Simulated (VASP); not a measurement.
# CaPb (P4/mmm) in VASP: notebook

CaPb is run at these levels: r2SCAN; tasks: single point.

Everything below comes from runs of VASP 6.6.1. Logs are shortened: lines on timing, memory, paths and dates and some standing lists are left out, and cuts for length are marked.

### Step 1. The cell of the first run

It takes space group P4/mmm (No. 123, tetragonal). The conventional cell has a = 3.568 Å, b = 3.568 Å, c = 4.616 Å, α = 90.00°, β = 90.00°, γ = 90.00°. Within 4.5 Å of Ca (site symmetry 4/mmm) lie 8 Pb at 3.42 Å and 4 Ca at 3.57 Å. Within 4.5 Å of Pb (site symmetry 4/mmm) lie 8 Ca at 3.42 Å and 4 Pb at 3.57 Å.

### Step 2. Single point, r2SCAN

The input, POSCAR:

```
CaPb
1.0
    3.5678187036      0.0000000000      0.0000000000
    0.0000000000      3.5678187036      0.0000000000
    0.0000000000      0.0000000000      4.6162955886
Ca Pb
1 1
Direct
    0.0000000000      0.0000000000      0.0000000000
    0.5000000000      0.5000000000      0.5000000000
```

The input, INCAR.step1:

```
SYSTEM = CaPb
ALGO = Normal ; EDIFF = 1E-4
ENCUT = 520 ; GGA = PE
ISMEAR = -1 ; LASPH = .True.
LCHARG = .False. ; LREAL = .False.
LWAVE = .True. ; NBANDS = 19
NELM = 100 ; PREC = Accurate
SIGMA = 0.05
```

The input, INCAR.step2:

```
SYSTEM = CaPb
ALGO = Normal ; EDIFF = 1E-6
ENCUT = 520 ; ISIF = 2
ISMEAR = -1 ; ISTART = 1
LASPH = .True. ; LCHARG = .True.
LELF = .True. ; LMIXTAU = .True.
LREAL = .False. ; LVHAR = .True.
LWAVE = .False. ; METAGGA = R2SCAN
NBANDS = 19 ; NELM = 100
PREC = Accurate ; SIGMA = 0.05
```

The input, KPOINTS:

```
k-points
0
Gamma
  12 12 9
  0 0 0
```

Potentials or basis: VASP PAW PBE potentials, release 64 (Ca_sv, Pb_d).

Launch:

```
> cat potpaw_PBE.64/Ca_sv/POTCAR potpaw_PBE.64/Pb_d/POTCAR > POTCAR
> cp INCAR.step1 INCAR
> mpirun -np 1 vasp_std > vasp.out
> cp INCAR.step2 INCAR
> mpirun -np 1 vasp_std > vasp.out
```

OUTCAR:

```text
SYSTEM = CaPb
   EDIFF = 1E-6
   ENCUT = 520
   ISIF = 2
   ISMEAR = -1
   ISTART = 1
   LASPH = .True.
   LREAL = .False.
   METAGGA = R2SCAN
   NELM = 100
   PREC = Accurate

 ion  position               nearest neighbor table
   1  0.000  0.000  0.000-   2 3.42   2 3.42   2 3.42   2 3.42   2 3.42   2 3.42   2 3.42   2 3.42

   2  0.500  0.500  0.500-   1 3.42   1 3.42   1 3.42   1 3.42   1 3.42   1 3.42   1 3.42   1 3.42

  LATTYP: Found a simple tetragonal cell.
 ALAT       =     3.5678187036
 C/A-ratio  =     1.2938705613

  Lattice vectors:

 A1 = (   3.5678187036,   0.0000000000,   0.0000000000)
 A2 = (   0.0000000000,   3.5678187036,   0.0000000000)
 A3 = (   0.0000000000,   0.0000000000,   4.6162955886)

Analysis of symmetry for initial positions (statically):
=====================================================================
 Subroutine PRICEL returns:
 Original cell was already a primitive cell.

 Routine SETGRP: Setting up the symmetry group for a
 simple tetragonal supercell.

 Subroutine GETGRP returns: Found 16 space group operations
 (whereof 16 operations were pure point group operations)
 out of a pool of 16 trial point group operations.

The static configuration has the point symmetry D_4h.

Analysis of symmetry for dynamics (positions and initial velocities):
=====================================================================
 Subroutine PRICEL returns:
 Original cell was already a primitive cell.

 Routine SETGRP: Setting up the symmetry group for a
 simple tetragonal supercell.

 Subroutine GETGRP returns: Found 16 space group operations
 (whereof 16 operations were pure point group operations)
 out of a pool of 16 trial point group operations.

The dynamic configuration has the point symmetry D_4h.

 Subroutine INISYM returns: Found 16 space group operations
 (whereof 16 operations are pure point group operations),
 and found     1 'primitive' translations

----------------------------------------------------------------------------------------

                                     Primitive cell

  volume of cell :      58.7624

  direct lattice vectors                    reciprocal lattice vectors
     3.567818704  0.000000000  0.000000000     0.280283300  0.000000000  0.000000000
[... 81 lines left out ...]
   LNONCOLLINEAR =      F non collinear calculations
   LSORBIT =      F    spin-orbit coupling
   LASPH  =      T    aspherical Exc in radial PAW
   ENCUT  =  520.0 eV  38.22 Ry    6.18 a.u.   6.63  6.63  8.58*2*pi/ulx,y,z
   NELM   =    100;   NELMIN=  2; NELMDL=  0     # of ELM steps
   EDIFF  = 0.1E-05   stopping-criterion for ELM
   LREAL  =      F    real-space projection
   EDIFFG = 0.1E-04   stopping-criterion for IOM
   NSW    =      0    number of steps for IOM
   IBRION =     -1    ionic relax: 0-MD 1-quasi-New 2-CG
   NFREE  =      0    steps in history (QN), initial steepest desc. (CG)
   ISIF   =      2    stress and relaxation
   ISYM   =      2    0-nonsym 1-usesym 2-fastsym
   POTIM  = 0.5000    time-step for ionic-motion
   TEBEG  =    0.0;   TEEND  =   0.0 temperature during run
   PSTRESS=    0.0 pullay stress
   NELECT =      24.0000    total number of electrons
   NUPDOWN=      -1.0000    fix difference up-down
   EMIN   =  10.00;   EMAX   =-10.00  energy-range for DOS
   EFERMI =   0.00;   METHOD = LEGACY
   ISMEAR =    -1;   SIGMA  =   0.05  broadening in eV -4-tet -1-fermi 0-gaus
   EFERMI_NEDOS =   21; number of points for ismear=-14 and -15
   IALGO  =     38    algorithm
   IMIX   =      4    mixing-type and parameters
     AMIX     =   0.40;   BMIX     =  1.00
     AMIX_MAG =   1.60;   BMIX_MAG =  1.00
  volume/ion in A,a.u.               =      29.38       198.27
  Fermi-wavevector in a.u.,A,eV,Ry     =   1.214634  2.295326 20.073170  1.475336
  Thomas-Fermi vector in A             =   2.350048
   LORBIT       =      0    0 simple, 1 ext, 2 COOP (PROOUT), +10 PAW based schemes
   METAGGA = R2SCAN    functional components
   LHFCALC =     F    Hartree Fock is set to
   AEXX    =    0.0000 exact exchange contribution
   IVDW    =     0    specifies the selected vdW correction
   LEPSILON=     F    determine dielectric tensor
   LRPA    =     F    only Hartree local field effects (RPA)
 non-spin polarized calculation
  energy-cutoff  :      520.00
  volume of cell :       58.76
 maximum number of plane-waves:      1609
 NGX is ok and might be reduce to    28
   NGX = 13   NGY = 13   NGZ = 17

 number of electron      24.0000004 magnetization

 Free energy of the ion-electron system (eV)
  ---------------------------------------------------
  ext. energy  EPLUGINS =         0.00000000
  ---------------------------------------------------
  free energy    TOTEN  =       -64.62719385 eV

  energy without entropy =      -64.62352833  energy(sigma->0) =      -64.62536109

 E-fermi :   5.5776     XC(G=0): -10.2562

 val. band max:        5.4690479905   @ k =   0.2500   0.2500   0.3333
 cond. band min:       5.5947763334   @ k =   0.4167   0.2500   0.0000
 fundamental gap:      0.1257283430
 Fermi energy:         5.5775776299

 k-point     1 :       0.0000    0.0000    0.0000
  band No.  band energies     occupation
      1     -37.9089      2.00000
      2     -18.0211      2.00000
      3     -17.9814      2.00000
      4     -17.9814      2.00000
      5     -11.7994      2.00000
      6     -11.6072      2.00000
[... 505 lines left out ...]
      6     -11.6146      2.00000
[... 11 lines left out ...]
     18      10.2257      0.00000
     19      11.5267      0.00000

 [... further k-points ...]

------------------------ aborting loop because EDIFF is reached ----------------------------------------

  FORCE on cell =-STRESS in cart. coord.  units (eV):
  Direction    XX          YY          ZZ          XY          YZ          ZX
  --------------------------------------------------------------------------------------
  -------------------------------------------------------------------------------------
  Total        0.0339020      0.0339020      0.0453592      0.0000000      0.0000000      0.0000000
  in kB        0.9243502      0.9243502      1.2367345      0.0000000      0.0000000      0.0000000
  external PRESSURE =       1.0284783 kB  Pullay stress =       0.0000000 kB

 VOLUME and BASIS-vectors are now :
 -----------------------------------------------------------------------------
  energy-cutoff  :      520.00
  volume of cell :       58.76
      direct lattice vectors                 reciprocal lattice vectors
     3.567818704  0.000000000  0.000000000     0.280283300  0.000000000  0.000000000
     0.000000000  3.567818704  0.000000000     0.000000000  0.280283300  0.000000000
     0.000000000  0.000000000  4.616295589     0.000000000  0.000000000  0.216623910

 POSITION                                       TOTAL-FORCE (eV/Angst)
 -----------------------------------------------------------------------------------
      0.00000      0.00000      0.00000         0.000000      0.000000      0.000000
      1.78391      1.78391      2.30815         0.000000      0.000000      0.000000
 -----------------------------------------------------------------------------------
    total drift:                                0.000000      0.000000      0.000000

  FREE ENERGIE OF THE ION-ELECTRON SYSTEM (eV)
  ---------------------------------------------------
  free  energy   TOTEN  =       -64.6271938487 eV

  energy  without entropy=      -64.6235283288  energy(sigma->0) =      -64.62536109
```

OUTCAR.step1:

```text
SYSTEM = CaPb
   EDIFF = 1E-4
   ENCUT = 520
   GGA = PE
   ISMEAR = -1
   LASPH = .True.
   LREAL = .False.
[... 750 lines left out ...]
      0.00000      0.00000      0.00000         0.000000      0.000000      0.000000
      1.78391      1.78391      2.30815         0.000000      0.000000      0.000000
 -----------------------------------------------------------------------------------
    total drift:                                0.000000      0.000000      0.000000

  FREE ENERGIE OF THE ION-ELECTRON SYSTEM (eV)
  ---------------------------------------------------
  free  energy   TOTEN  =        -6.5401386691 eV

  energy  without entropy=       -6.5354244296  energy(sigma->0) =       -6.53778155
```

It took 5.9 min on 1 thread of AMD EPYC 9R45 (Zen 5), shared host; peak memory 0.26 GiB.

Results:

| Property | Result |
| --- | --- |
| Free energy | -64.6272 eV |
| Pressure | 0.1 GPa |
| Band gap on the k mesh | zero (band 12 reaches 7.07 eV, above the bottom of band 13 at 3.75 eV) |

Levels at points of the mesh, in eV from the Fermi level:
```tsv
k point	band 8	band 9	band 10	band 11	band 12	band 13	band 14	band 15	band 16	band 17
(0.00, 0.00, 0.00)	-17.11	-17.11	-10.56	-0.87	0.18	1.40	3.43	3.43	4.04	4.04
(0.50, 0.00, 0.00)	-17.10	-17.04	-8.70	-4.12	-0.79	1.70	2.53	3.89	4.18	5.39
(0.50, 0.50, 0.00)	-17.05	-17.00	-7.29	-2.04	-2.04	1.47	2.21	2.28	2.28	2.45
```

Caveat: the PAW data sets were made with another functional, which shifts forces and pressure a little; spin-orbit coupling is left out, which moves the levels of the heavy elements.

### Step 3. Single point, r2SCAN

The input, POSCAR:

```
CaPb
1.0
    3.5678219742      0.0000000000      0.0000000000
    0.0000000000      3.5678219742      0.0000000000
    0.0000000000      0.0000000000      4.6163094523
Ca Pb
1 1
Direct
    0.0000000000      0.0000000000      0.0000000000
    0.5000000000      0.5000000000      0.5000000000
```

The input, INCAR.step1:

```
SYSTEM = CaPb
ALGO = Normal
EDIFF = 1E-4
ENCUT = 520
GGA = PE
ISMEAR = -1
LASPH = .True.
LCHARG = .False.
LREAL = .False.
LWAVE = .True.
NBANDS = 19
NELM = 100
PREC = Accurate
SIGMA = 0.05
```

The input, INCAR.step2:

```
SYSTEM = CaPb
ALGO = Normal
EDIFF = 1E-7
ENCUT = 520
ISIF = 2
ISMEAR = -1
ISTART = 1
LASPH = .True.
LCHARG = .False.
LMIXTAU = .True.
LREAL = .False.
LWAVE = .False.
METAGGA = R2SCAN
NBANDS = 19
NELM = 100
PREC = Accurate
SIGMA = 0.05
```

KPOINTS is that of step 2.

Potentials or basis: VASP PAW PBE potentials, release 64 (Ca_sv, Pb_d).

Launch:

```
> cat potpaw_PBE.64/Ca_sv/POTCAR potpaw_PBE.64/Pb_d/POTCAR > POTCAR
> cp INCAR.step1 INCAR
> mpirun -np 1 vasp_std > vasp.out
> cp INCAR.step2 INCAR
> mpirun -np 1 vasp_std > vasp.out
```

Wall time 6.1 min (1 thread of AMD EPYC 9R45 (Zen 5), shared host); peak memory 0.26 GiB.

Results (log left out):

| Property | Result |
| --- | --- |
| Free energy | -64.6272 eV |
| Pressure | 0.1 GPa |
| Band gap on the k mesh | zero (band 12 reaches 7.07 eV, above the bottom of band 13 at 3.75 eV) |

Levels at points of the mesh, in eV from the Fermi level:
| k point | band 8 | band 9 | band 10 | band 11 | band 12 | band 13 | band 14 | band 15 | band 16 | band 17 |
| --- | --- | --- | --- | --- | --- | --- | --- | --- | --- | --- |
| (0.00, 0.00, 0.00) | -17.11 | -17.11 | -10.56 | -0.87 | 0.18 | 1.40 | 3.43 | 3.43 | 4.04 | 4.04 |
| (0.50, 0.00, 0.00) | -17.10 | -17.04 | -8.70 | -4.12 | -0.79 | 1.70 | 2.53 | 3.89 | 4.18 | 5.39 |
| (0.50, 0.50, 0.00) | -17.05 | -17.00 | -7.29 | -2.04 | -2.04 | 1.47 | 2.21 | 2.28 | 2.28 | 2.45 |

Caveat: the PAW data sets were made with another functional, which shifts forces and pressure a little; spin-orbit coupling is left out, which moves the levels of the heavy elements.
